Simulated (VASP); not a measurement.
# YHg2 (P6/mmm) in VASP: single point with PBEsol

Aim: the single point of YHg2 with PBEsol.

All numbers are computed with VASP 6.6.1; they aren't measurements. Logs are shortened: lines on timing, memory, paths and dates and some standing lists are left out, and cuts for length are marked.

## Step 1: The cell of the first run

The structure is hexagonal, space group P6/mmm (No. 191). Conventional cell: a = 4.842 Å, b = 4.842 Å, c = 3.397 Å, α = 90.00°, β = 90.00°, γ = 120.00°. Within 4.3 Å of Y (site symmetry 6/mmm) lie 12 Hg at 3.27 Å and 2 Y at 3.40 Å. Hg (site symmetry -6m2) has 5 Hg at 2.80 to 3.40 Å and 6 Y at 3.27 Å within 3.7 Å.

## Step 2: Single point, PBEsol

File INCAR:

```
SYSTEM = YHg2
  PREC = Accurate
  ENCUT = 500
  EDIFF = 1E-6
  ISMEAR = 0
  SIGMA = 0.1
  LREAL = .False.
  LASPH = .True.
  NELM = 120
  ALGO = Normal
  ISIF = 2
  LWAVE = .False.
  LCHARG = .True.
  GGA = PS
  LELF = .True.
  LVHAR = .True.
  NBANDS = 32
  GGA_COMPAT = .False.
```

File KPOINTS:

```
regular mesh
0
Gamma
  12 12 12
  0 0 0
```

File POSCAR:

```
YHg2
1.0
    4.8415874139      0.0000000000      0.0000000000
   -2.4207937070      4.1929376951      0.0000000000
    0.0000000000      0.0000000000      3.3971430595
Y Hg
1 2
Direct
    0.0000000000      0.0000000000      0.0000000000
    0.3333333333      0.6666666667      0.5000000000
    0.6666666667      0.3333333333      0.5000000000
```

Potentials or basis: VASP PAW PBE potentials, release 64 (Y_sv, Hg_sv_GW).

The run is started by

```sh
cat potpaw_PBE.64/Y_sv/POTCAR potpaw_PBE.64/Hg_sv_GW/POTCAR > POTCAR
mpirun -np 1 vasp_std > vasp.out
```

OUTCAR:

```text
SYSTEM = YHg2
   PREC = Accurate
   ENCUT = 500
   EDIFF = 1E-6
   ISMEAR = 0
   LREAL = .False.
   LASPH = .True.
   NELM = 120
   ISIF = 2
   GGA = PS

 ion  position               nearest neighbor table
   1  0.000  0.000  0.000-   2 3.27   3 3.27   2 3.27   3 3.27   3 3.27   3 3.27   2 3.27   2 3.27
                             3 3.27   3 3.27   2 3.27   2 3.27
   2  0.333  0.667  0.500-   3 2.80   3 2.80   3 2.80   1 3.27   1 3.27   1 3.27   1 3.27   1 3.27
                             1 3.27
   3  0.667  0.333  0.500-   2 2.80   2 2.80   2 2.80   1 3.27   1 3.27   1 3.27   1 3.27   1 3.27
                             1 3.27

  LATTYP: Found a hexagonal cell.
 ALAT       =     4.8415874139
 C/A-ratio  =     0.7016589331

  Lattice vectors:

 A1 = (   4.8415874139,   0.0000000000,   0.0000000000)
 A2 = (  -2.4207937070,   4.1929376951,   0.0000000000)
 A3 = (   0.0000000000,   0.0000000000,   3.3971430595)

Analysis of symmetry for initial positions (statically):
=====================================================================
 Subroutine PRICEL returns:
 Original cell was already a primitive cell.

 Routine SETGRP: Setting up the symmetry group for a
 hexagonal supercell.

 Subroutine GETGRP returns: Found 24 space group operations
 (whereof 24 operations were pure point group operations)
 out of a pool of 24 trial point group operations.

The static configuration has the point symmetry D_6h.

Analysis of symmetry for dynamics (positions and initial velocities):
=====================================================================
 Subroutine PRICEL returns:
 Original cell was already a primitive cell.

 Routine SETGRP: Setting up the symmetry group for a
 hexagonal supercell.

 Subroutine GETGRP returns: Found 24 space group operations
 (whereof 24 operations were pure point group operations)
 out of a pool of 24 trial point group operations.

The dynamic configuration has the point symmetry D_6h.

 Subroutine INISYM returns: Found 24 space group operations
 (whereof 24 operations are pure point group operations),
 and found     1 'primitive' translations

----------------------------------------------------------------------------------------

                                     Primitive cell

  volume of cell :      68.9636

  direct lattice vectors                    reciprocal lattice vectors
     4.841587414  0.000000000  0.000000000     0.206543828  0.119248135  0.000000000
    -2.420793707  4.192937695  0.000000000     0.000000000  0.238496270  0.000000000
     0.000000000  0.000000000  3.397143059     0.000000000  0.000000000  0.294364995

  length of vectors
     4.841587414  4.841587414  3.397143059     0.238496270  0.238496270  0.294364995

  position of ions in fractional coordinates (direct lattice)
     0.000000000  0.000000000  0.000000000
     0.333333333  0.666666667  0.500000000
     0.666666667  0.333333333  0.500000000

  ion indices of the primitive-cell ions
   primitive index   ion index
                 1           1
                 2           2
                 3           3

----------------------------------------------------------------------------------------

 KPOINTS: regular mesh

Automatic generation of k-mesh.
 Grid dimensions read from file:
 generate k-points for:   12   12   12

 Generating k-lattice:

  Cartesian coordinates                     Fractional coordinates (reciprocal lattice)
     0.017211986  0.009937345  0.000000000     0.083333333  0.000000000  0.000000000
     0.000000000  0.019874689  0.000000000     0.000000000  0.083333333  0.000000000
     0.000000000  0.000000000  0.024530416     0.000000000  0.000000000  0.083333333

  Length of vectors
     0.019874689  0.019874689  0.024530416

  Shift w.r.t. Gamma in fractional coordinates (k-lattice)
     0.000000000  0.000000000  0.000000000

 Subroutine IBZKPT returns following result:
 ===========================================

 Found    133 irreducible k-points:

 Following reciprocal coordinates:
            Coordinates               Weight
  0.000000  0.000000  0.000000      1.000000
  0.083333  0.000000  0.000000      6.000000
  0.166667  0.000000  0.000000      6.000000
  0.250000  0.000000  0.000000      6.000000
  0.333333  0.000000  0.000000      6.000000
  0.416667  0.000000  0.000000      6.000000
[... 16 lines left out ...]
  0.250000  0.000000  0.083333     12.000000
  0.333333  0.000000  0.083333     12.000000
 [... further k-points ...]
   k-points           NKPTS =    133   k-points in BZ     NKDIM =    133   number of bands    NBANDS=     32
   number of dos      NEDOS =    301   number of ions     NIONS =      3
   total plane-waves  NPLWV =  36288
   dimension x,y,z NGX =    36 NGY =   36 NGZ =   28
   dimension x,y,z NGXF=    72 NGYF=   72 NGZF=   56
   ions per type =               1   2
   NGX,Y,Z   is equivalent  to a cutoff of  12.36, 12.36, 13.70 a.u.
   NGXF,Y,Z  is equivalent  to a cutoff of  24.72, 24.72, 27.40 a.u.
 SYSTEM =  YHg2
   PREC   = accura    normal or accurate (medium, high low for compatibility)
   ISTART =      0    job   : 0-new  1-cont  2-samecut
   ICHARG =      2    charge: 1-file 2-atom 10-const
   ISPIN  =      1    spin polarized calculation?
   LNONCOLLINEAR =      F non collinear calculations
   LSORBIT =      F    spin-orbit coupling
   LASPH  =      T    aspherical Exc in radial PAW
   ENCUT  =  500.0 eV  36.75 Ry    6.06 a.u.   8.83  8.83  6.19*2*pi/ulx,y,z
   NELM   =    120;   NELMIN=  2; NELMDL= -5     # of ELM steps
   EDIFF  = 0.1E-05   stopping-criterion for ELM
   LREAL  =      F    real-space projection
   EDIFFG = 0.1E-04   stopping-criterion for IOM
   NSW    =      0    number of steps for IOM
   IBRION =     -1    ionic relax: 0-MD 1-quasi-New 2-CG
   NFREE  =      0    steps in history (QN), initial steepest desc. (CG)
   ISIF   =      2    stress and relaxation
   ISYM   =      2    0-nonsym 1-usesym 2-fastsym
   POTIM  = 0.5000    time-step for ionic-motion
   TEBEG  =    0.0;   TEEND  =   0.0 temperature during run
   PSTRESS=    0.0 pullay stress
   NELECT =      51.0000    total number of electrons
   NUPDOWN=      -1.0000    fix difference up-down
   EMIN   =  10.00;   EMAX   =-10.00  energy-range for DOS
   EFERMI =   0.00;   METHOD = LEGACY
   ISMEAR =     0;   SIGMA  =   0.10  broadening in eV -4-tet -1-fermi 0-gaus
   EFERMI_NEDOS =   21; number of points for ismear=-14 and -15
   IALGO  =     38    algorithm
   IMIX   =      4    mixing-type and parameters
     AMIX     =   0.40;   BMIX     =  1.00
     AMIX_MAG =   1.60;   BMIX_MAG =  1.00
  volume/ion in A,a.u.               =      22.99       155.13
  Fermi-wavevector in a.u.,A,eV,Ry     =   1.480443  2.797631 29.820025  2.191710
  Thomas-Fermi vector in A             =   2.594476
   LORBIT       =      0    0 simple, 1 ext, 2 COOP (PROOUT), +10 PAW based schemes
   GGA     = PS    functional components
   LHFCALC =     F    Hartree Fock is set to
   AEXX    =    0.0000 exact exchange contribution
   IVDW    =     0    specifies the selected vdW correction
   LEPSILON=     F    determine dielectric tensor
   LRPA    =     F    only Hartree local field effects (RPA)
 non-spin polarized calculation
 Gauss-broadening in eV      SIGMA  =   0.10
  energy-cutoff  :      500.00
  volume of cell :       68.96
 maximum number of plane-waves:      1773
 NGX is ok and might be reduce to    36
   NGX = 17   NGY = 17   NGZ = 13

 number of electron      51.0000013 magnetization

 Free energy of the ion-electron system (eV)
  ---------------------------------------------------
  ext. energy  EPLUGINS =         0.00000000
  ---------------------------------------------------
  free energy    TOTEN  =        -9.62143134 eV

  energy without entropy =       -9.61161865  energy(sigma->0) =       -9.61652500

 E-fermi :   6.2697     XC(G=0): -11.4923

 val. band max:        6.2611314360   @ k =   0.5000   0.0000   0.1667
 cond. band min:       6.2761562589   @ k =   0.0833   0.0000   0.2500
 fundamental gap:      0.0150248230
 Fermi energy:         6.2697396319

 k-point     1 :       0.0000    0.0000    0.0000
  band No.  band energies     occupation
      1    -109.4351      2.00000
      2    -109.4289      2.00000
      3     -57.7481      2.00000
      4     -57.7481      2.00000
      5     -57.6794      2.00000
      6     -57.6676      2.00000
[... 24 lines left out ...]
     31      10.7467      0.00000
     32      11.6633      0.00000

 k-point     2 :       0.0833    0.0000    0.0000
  band No.  band energies     occupation
      1    -109.4350      2.00000
      2    -109.4290      2.00000
      3     -57.7484      2.00000
      4     -57.7468      2.00000
      5     -57.6793      2.00000
      6     -57.6691      2.00000
[... 24 lines left out ...]
     31      10.4765      0.00000
     32      11.9611      0.00000

 k-point     3 :       0.1667    0.0000    0.0000
  band No.  band energies     occupation
      1    -109.4347      2.00000
      2    -109.4293      2.00000
      3     -57.7492      2.00000
      4     -57.7435      2.00000
      5     -57.6789      2.00000
      6     -57.6720      2.00000
[... 24 lines left out ...]
     31       9.9007      0.00000
     32      12.6502      0.00000

 k-point     4 :       0.2500    0.0000    0.0000
  band No.  band energies     occupation
      1    -109.4343      2.00000
      2    -109.4297      2.00000
      3     -57.7503      2.00000
      4     -57.7387      2.00000
      5     -57.6779      2.00000
      6     -57.6767      2.00000
[... 24 lines left out ...]
     31       9.8562      0.00000
     32      13.5076      0.00000

 k-point     5 :       0.3333    0.0000    0.0000
  band No.  band energies     occupation
      1    -109.4338      2.00000
      2    -109.4302      2.00000
      3     -57.7514      2.00000
      4     -57.7334      2.00000
      5     -57.6825      2.00000
      6     -57.6768      2.00000
[... 584 lines left out ...]
     31      10.9752      0.00000
     32      11.0477      0.00000

 k-point    22 :       0.1667    0.0000    0.0833
  band No.  band energies     occupation
      1    -109.4347      2.00000
      2    -109.4293      2.00000
      3     -57.7491      2.00000
      4     -57.7435      2.00000
      5     -57.6793      2.00000
      6     -57.6719      2.00000
[... 24 lines left out ...]
     31      10.5891      0.00000
     32      11.5969      0.00000

 k-point    23 :       0.2500    0.0000    0.0833
  band No.  band energies     occupation
      1    -109.4343      2.00000
      2    -109.4297      2.00000
      3     -57.7502      2.00000
      4     -57.7387      2.00000
      5     -57.6783      2.00000
      6     -57.6767      2.00000
[... 24 lines left out ...]
     31      10.2434      0.00000
     32      12.2800      0.00000

 k-point    24 :       0.3333    0.0000    0.0833
  band No.  band energies     occupation
      1    -109.4338      2.00000
      2    -109.4302      2.00000
      3     -57.7514      2.00000
      4     -57.7333      2.00000
      5     -57.6823      2.00000
      6     -57.6771      2.00000
[... 24 lines left out ...]
     31      10.4644      0.00000
     32      13.0148      0.00000

 [... further k-points ...]

------------------------ aborting loop because EDIFF is reached ----------------------------------------

  FORCE on cell =-STRESS in cart. coord.  units (eV):
  Direction    XX          YY          ZZ          XY          YZ          ZX
  --------------------------------------------------------------------------------------
  -------------------------------------------------------------------------------------
  Total       -0.3536474     -0.3536474     -0.3962113      0.0000000     -0.0000000     -0.0000000
  in kB       -8.2160116     -8.2160116     -9.2048650      0.0000000     -0.0000000     -0.0000000
  external PRESSURE =      -8.5456294 kB  Pullay stress =       0.0000000 kB

 VOLUME and BASIS-vectors are now :
 -----------------------------------------------------------------------------
  energy-cutoff  :      500.00
  volume of cell :       68.96
      direct lattice vectors                 reciprocal lattice vectors
     4.841587414  0.000000000  0.000000000     0.206543828  0.119248135  0.000000000
    -2.420793707  4.192937695  0.000000000     0.000000000  0.238496270  0.000000000
     0.000000000  0.000000000  3.397143059     0.000000000  0.000000000  0.294364995

 POSITION                                       TOTAL-FORCE (eV/Angst)
 -----------------------------------------------------------------------------------
      0.00000      0.00000      0.00000        -0.000000      0.000000      0.000000
     -0.00000      2.79529      1.69857        -0.000000     -0.000000      0.000000
      2.42079      1.39765      1.69857         0.000000      0.000000      0.000000
 -----------------------------------------------------------------------------------
    total drift:                                0.000000      0.000000     -0.000000

  FREE ENERGIE OF THE ION-ELECTRON SYSTEM (eV)
  ---------------------------------------------------
  free  energy   TOTEN  =        -9.6214313437 eV

  energy  without entropy=       -9.6116186530  energy(sigma->0) =       -9.61652500
```

Run time: 4.6 min. Hardware: 1 thread of Intel Xeon Platinum 8259CL at 2.50GHz (Skylake/Cascade Lake), shared host; peak memory 0.42 GiB.

What came out:

- Free energy: -9.6214 eV
- Pressure: -0.9 GPa
- Band gap on the k mesh: zero (an odd number of electrons rules out a gap without spin polarisation)

Levels at points of the mesh, in eV from the Fermi level:
```tsv
k point	band 23	band 24	band 25	band 26	band 27	band 28
(0.00, 0.00, 0.00)	-6.78	-1.05	-1.05	-0.25	0.22	3.54
(0.50, 0.00, 0.00)	-5.93	-5.49	-0.73	-0.53	1.46	1.97
(0.00, 0.00, 0.50)	-4.94	-3.58	0.95	0.95	2.42	2.42
(0.50, 0.00, 0.50)	-4.46	-2.96	-1.46	-0.85	-0.84	2.79
```

Caveat: the PAW data sets were made with another functional, which shifts forces and pressure a little; spin-orbit coupling is left out, which moves the levels of the heavy elements.
